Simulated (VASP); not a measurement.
# TePdSe (P3m1) in VASP: a series of runs

The runs below take TePdSe through single point, with PBEsol.

Program: VASP 6.6.1. These are calculated values, not measurements. Logs are shortened: lines on timing, memory, paths and dates and some standing lists are left out, and cuts for length are marked.

## Step 1: The cell of the first run

It takes space group P3m1 (No. 156, trigonal). Conventional cell: a = 3.770 Å, b = 3.770 Å, c = 5.029 Å, α = 90.00°, β = 90.00°, γ = 120.00°. Te (site symmetry 3m) has 3 Pd at 2.59 Å and 3 Se at 3.21 Å within 3.4 Å. Pd (site symmetry 3m) has 3 Se at 2.52 Å and 3 Te at 2.59 Å within 3.3 Å. Se (site symmetry 3m) has 3 Pd at 2.52 Å and 3 Te at 3.21 Å within 3.3 Å.

## Step 2: Single point, PBEsol

File INCAR:

```
PREC = Accurate
ENCUT = 500
EDIFF = 1E-6
ISMEAR = -1
SIGMA = 0.05
LREAL = F
LASPH = T
NELM = 120
ALGO = Normal
ISIF = 2
LWAVE = F
LCHARG = F
GGA = PS
NBANDS = 18
GGA_COMPAT = F
```

File KPOINTS:

```
regular mesh
0
Gamma
  8 8 5
```

File POSCAR:

```
TePdSe
1.0
    3.7703447326      0.0000000000      0.0000000000
   -1.8851723663      3.2652143195      0.0000000000
    0.0000000000      0.0000000000      5.0288942500
Te Pd Se
1 1 1
Direct
    0.0000000000      0.0000000000      0.7305487900
    0.3333333333      0.6666666667      0.0089106300
    0.6666666667      0.3333333333      0.2605405800
```

Potentials or basis: VASP PAW PBE potentials, release 64 (Te, Pd, Se).

Run with:

```bash
> cat potpaw_PBE.64/Te/POTCAR potpaw_PBE.64/Pd/POTCAR potpaw_PBE.64/Se/POTCAR > POTCAR
> mpirun -np 1 vasp_std > vasp.out
```

OUTCAR:

```text
PREC = Accurate
   ENCUT = 500
   EDIFF = 1E-6
   ISMEAR = -1
   LREAL = F
   LASPH = T
   NELM = 120
   ISIF = 2
   GGA = PS

 ion  position               nearest neighbor table
   1  0.000  0.000  0.731-   2 2.59   2 2.59   2 2.59   3 3.21   3 3.21   3 3.21
   2  0.333  0.667  0.009-   3 2.52   3 2.52   3 2.52   1 2.59   1 2.59   1 2.59
   3  0.667  0.333  0.261-   2 2.52   2 2.52   2 2.52   1 3.21   1 3.21   1 3.21

  LATTYP: Found a hexagonal cell.
 ALAT       =     3.7703447326
 C/A-ratio  =     1.3338022400

  Lattice vectors:

 A1 = (   3.7703447326,   0.0000000000,   0.0000000000)
 A2 = (  -1.8851723663,   3.2652143195,   0.0000000000)
 A3 = (   0.0000000000,   0.0000000000,   5.0288942500)

Analysis of symmetry for initial positions (statically):
=====================================================================
 Subroutine PRICEL returns:
 Original cell was already a primitive cell.

 Routine SETGRP: Setting up the symmetry group for a
 hexagonal supercell.

 Subroutine GETGRP returns: Found  6 space group operations
 (whereof  6 operations were pure point group operations)
 out of a pool of 24 trial point group operations.

The static configuration has the point symmetry C_3v.

Analysis of symmetry for dynamics (positions and initial velocities):
=====================================================================
 Subroutine PRICEL returns:
 Original cell was already a primitive cell.

 Routine SETGRP: Setting up the symmetry group for a
 hexagonal supercell.

 Subroutine GETGRP returns: Found  6 space group operations
 (whereof  6 operations were pure point group operations)
 out of a pool of 24 trial point group operations.

The dynamic configuration has the point symmetry C_3v.

 Subroutine INISYM returns: Found  6 space group operations
 (whereof  6 operations are pure point group operations),
 and found     1 'primitive' translations

----------------------------------------------------------------------------------------

                                     Primitive cell

  volume of cell :      61.9106

  direct lattice vectors                    reciprocal lattice vectors
     3.770344733  0.000000000  0.000000000     0.265227737  0.153129305  0.000000000
    -1.885172366  3.265214320  0.000000000     0.000000000  0.306258610  0.000000000
[... 79 lines left out ...]
   ISTART =      0    job   : 0-new  1-cont  2-samecut
   ICHARG =      2    charge: 1-file 2-atom 10-const
   ISPIN  =      1    spin polarized calculation?
   LNONCOLLINEAR =      F non collinear calculations
   LSORBIT =      F    spin-orbit coupling
   LASPH  =      T    aspherical Exc in radial PAW
   ENCUT  =  500.0 eV  36.75 Ry    6.06 a.u.   6.87  6.87  9.17*2*pi/ulx,y,z
   NELM   =    120;   NELMIN=  2; NELMDL= -5     # of ELM steps
   EDIFF  = 0.1E-05   stopping-criterion for ELM
   LREAL  =      F    real-space projection
   EDIFFG = 0.1E-04   stopping-criterion for IOM
   NSW    =      0    number of steps for IOM
   IBRION =     -1    ionic relax: 0-MD 1-quasi-New 2-CG
   NFREE  =      0    steps in history (QN), initial steepest desc. (CG)
   ISIF   =      2    stress and relaxation
   ISYM   =      2    0-nonsym 1-usesym 2-fastsym
   POTIM  = 0.5000    time-step for ionic-motion
   TEBEG  =    0.0;   TEEND  =   0.0 temperature during run
   PSTRESS=    0.0 pullay stress
   NELECT =      22.0000    total number of electrons
   NUPDOWN=      -1.0000    fix difference up-down
   EMIN   =  10.00;   EMAX   =-10.00  energy-range for DOS
   EFERMI =   0.00;   METHOD = LEGACY
   ISMEAR =    -1;   SIGMA  =   0.05  broadening in eV -4-tet -1-fermi 0-gaus
   EFERMI_NEDOS =   21; number of points for ismear=-14 and -15
   IALGO  =     38    algorithm
   IMIX   =      4    mixing-type and parameters
     AMIX     =   0.40;   BMIX     =  1.00
     AMIX_MAG =   1.60;   BMIX_MAG =  1.00
  volume/ion in A,a.u.               =      20.64       139.26
  Fermi-wavevector in a.u.,A,eV,Ry     =   1.159562  2.191254 18.294176  1.344584
  Thomas-Fermi vector in A             =   2.296153
   LORBIT       =      0    0 simple, 1 ext, 2 COOP (PROOUT), +10 PAW based schemes
   GGA     = PS    functional components
   LHFCALC =     F    Hartree Fock is set to
   AEXX    =    0.0000 exact exchange contribution
   IVDW    =     0    specifies the selected vdW correction
   LEPSILON=     F    determine dielectric tensor
   LRPA    =     F    only Hartree local field effects (RPA)
 non-spin polarized calculation
  energy-cutoff  :      500.00
  volume of cell :       61.91
 maximum number of plane-waves:      1589
 NGX is ok and might be reduce to    28
   NGX = 13   NGY = 13   NGZ = 19

 number of electron      21.9999998 magnetization

 Free energy of the ion-electron system (eV)
  ---------------------------------------------------
  ext. energy  EPLUGINS =         0.00000000
  ---------------------------------------------------
  free energy    TOTEN  =       -14.31496870 eV

  energy without entropy =      -14.30280072  energy(sigma->0) =      -14.30888471

 E-fermi :   8.1433     XC(G=0): -11.0764

 val. band max:        8.0696338266   @ k =   0.0000   0.2500   0.2000
 cond. band min:       8.1552395901   @ k =  -0.1250   0.3750   0.2000
 fundamental gap:      0.0856057635
 Fermi energy:         8.1432617635

 k-point     1 :       0.0000    0.0000    0.0000
  band No.  band energies     occupation
      1      -6.7738      2.00000
      2      -3.3214      2.00000
      3       1.2280      2.00000
      4       2.4542      2.00000
      5       2.4542      2.00000
      6       4.3113      2.00000
[... 481 lines left out ...]
      5       2.9426      2.00000
      6       3.5748      2.00000
[... 10 lines left out ...]
     17      16.2695      0.00000
     18      17.3353      0.00000

 [... further k-points ...]
[... 5 lines left out ...]
  --------------------------------------------------------------------------------------
  -------------------------------------------------------------------------------------
  Total        3.2776808      3.2776808      1.4059153      0.0000000      0.0000000     -0.0000000
  in kB       84.8226794     84.8226794     36.3834998      0.0000000      0.0000000     -0.0000000
  external PRESSURE =      68.6762862 kB  Pullay stress =       0.0000000 kB

 VOLUME and BASIS-vectors are now :
 -----------------------------------------------------------------------------
  energy-cutoff  :      500.00
  volume of cell :       61.91
      direct lattice vectors                 reciprocal lattice vectors
     3.770344733  0.000000000  0.000000000     0.265227737  0.153129305  0.000000000
    -1.885172366  3.265214320  0.000000000     0.000000000  0.306258610  0.000000000
     0.000000000  0.000000000  5.028894250     0.000000000  0.000000000  0.198850871

 POSITION                                       TOTAL-FORCE (eV/Angst)
 -----------------------------------------------------------------------------------
      0.00000      0.00000      3.67385         0.000000     -0.000000     -0.801765
     -0.00000      2.17681      0.04481        -0.000000      0.000000      0.285448
      1.88517      1.08840      1.31023         0.000000      0.000000      0.516317
 -----------------------------------------------------------------------------------
    total drift:                               -0.000000      0.000000      0.000223

  FREE ENERGIE OF THE ION-ELECTRON SYSTEM (eV)
  ---------------------------------------------------
  free  energy   TOTEN  =       -14.3149686988 eV

  energy  without entropy=      -14.3028007150  energy(sigma->0) =      -14.30888471
```

OSZICAR:

```text
N       E                     dE             d eps       ncg     rms          rms(c)
DAV:   1     0.104760069434E+03    0.10476E+03   -0.96755E+03  1440   0.105E+03
DAV:   2    -0.102055987545E+02   -0.11497E+03   -0.11176E+03  1698   0.209E+02
DAV:   3    -0.147632306033E+02   -0.45576E+01   -0.45247E+01  1730   0.420E+01
DAV:   4    -0.148052922134E+02   -0.42062E-01   -0.42049E-01  1736   0.435E+00
DAV:   5    -0.148060644115E+02   -0.77220E-03   -0.77219E-03  1702   0.576E-01    0.129E+01
DAV:   6    -0.145280589215E+02    0.27801E+00   -0.30850E+00  1536   0.180E+01    0.847E+00
DAV:   7    -0.143481034499E+02    0.17996E+00   -0.87734E-01  1478   0.110E+01    0.427E+00
DAV:   8    -0.143171128864E+02    0.30991E-01   -0.87040E-02  1642   0.255E+00    0.101E+00
DAV:   9    -0.143151068781E+02    0.20060E-02   -0.76220E-03  1580   0.841E-01    0.412E-01
DAV:  10    -0.143149812219E+02    0.12566E-03   -0.17577E-03  1658   0.314E-01    0.678E-02
DAV:  11    -0.143149710130E+02    0.10209E-04   -0.21695E-04  1594   0.130E-01    0.350E-02
DAV:  12    -0.143149677800E+02    0.32330E-05   -0.13324E-05  1778   0.347E-02    0.201E-02
DAV:  13    -0.143149686988E+02   -0.91885E-06   -0.20865E-06  1504   0.943E-03
   1 F= -.14314969E+02 E0= -.14308885E+02  d E =-.121680E-01
```

stdout:

```text
POSCAR found type information on POSCAR TePdSe
 POSCAR found :  3 types and       3 ions
 scaLAPACK will be used
 -----------------------------------------------------------------------------
|                                                                             |
|                                                                             |
|     You enforced a specific xc type in the INCAR file but a different       |
|     I HOPE YOU KNOW WHAT YOU ARE DOING!                                     |
|                                                                             |
 -----------------------------------------------------------------------------

 LDA part: xc-table for (Slater+PW92), standard interpolation
 POSCAR, INCAR and KPOINTS ok, starting setup
 FFT: planning ... GRIDC
 FFT: planning ... GRID_SOFT
 FFT: planning ... GRID
 WAVECAR not read
 entering main loop
```

Run time: 74 s. Hardware: 1 thread of Intel Xeon 8259CL, shared host; peak memory 0.21 GiB.

What came out:

```
Free energy            : -14.3150 eV
Pressure               : 6.9 GPa
Largest force          : 0.802 eV/Å
Band gap on the k mesh : zero (band 11 reaches 9.30 eV, above the bottom of band 12 at 7.63 eV)
```

Forces on the atoms (eV/Å):
```
Te   0.000  0.000 -0.802
Pd   0.000  0.000  0.285
Se   0.000  0.000  0.516
```

Caveat: the PAW data sets were made with another functional, which shifts forces and pressure a little; spin-orbit coupling is left out, which moves the levels of the heavy elements.

## Step 3: Single point, PBEsol

This run uses another cell than the first one, of 21.51 Å³/atom, 1.042 times its volume.

File INCAR:

```
  ALGO = Normal
  EDIFF = 1E-6
  ENCUT = 500
  GGA = PS
  GGA_COMPAT = F
  ISIF = 2
  ISMEAR = -1
  LASPH = T
  LCHARG = F
  LREAL = F
  LWAVE = F
  NBANDS = 18
  NELM = 120
  PREC = Accurate
  SIGMA = 0.05
```

File KPOINTS:

```
k-points
0
Gamma
  8 8 5
```

File POSCAR:

```
TePdSe
1.0
    3.8488935812      0.0000000000      0.0000000000
   -1.9244467906      3.3332396178      0.0000000000
    0.0000000000      0.0000000000      5.0288942500
Te Pd Se
1 1 1
Direct
    0.0000000000      0.0000000000      0.7305487900
    0.3333333333      0.6666666667      0.0089106300
    0.6666666667      0.3333333333      0.2605405800
```

Potentials or basis: VASP PAW PBE potentials, release 64 (Te, Pd, Se).

Run with:

```bash
> cat potpaw_PBE.64/Te/POTCAR potpaw_PBE.64/Pd/POTCAR potpaw_PBE.64/Se/POTCAR > POTCAR
> mpirun -np 1 vasp_std > vasp.out
```

Wall time 83 s (1 thread of Intel Xeon 8259CL, shared host); peak memory 0.21 GiB.

The run converged. Its results:

- Free energy: -14.3994 eV
- Pressure: 1.4 GPa
- Largest force: 0.348 eV/Å
- Band gap on the k mesh: zero (band 11 reaches 8.55 eV, above the bottom of band 12 at 7.04 eV)

Forces in eV/Å, atoms in the order of the input:
```
Te   0.000  0.000 -0.348
Pd   0.000  0.000  0.181
Se   0.000  0.000  0.167
```

Stress tensor (GPa, compression positive):
```
 2.22  0.00  0.00
 0.00  2.22  0.00
 0.00  0.00 -0.21
```

Levels at points of the mesh, in eV from the Fermi level:
```tsv
k point	band 9	band 10	band 11	band 12	band 13	band 14
(0.00, 0.00, 0.00)	-0.33	-0.33	1.03	1.03	1.53	3.24
(0.50, 0.00, 0.00)	-3.12	-3.03	-2.42	0.17	2.32	4.51
```

Caveat: the PAW data sets were made with another functional, which shifts forces and pressure a little; spin-orbit coupling is left out, which moves the levels of the heavy elements.
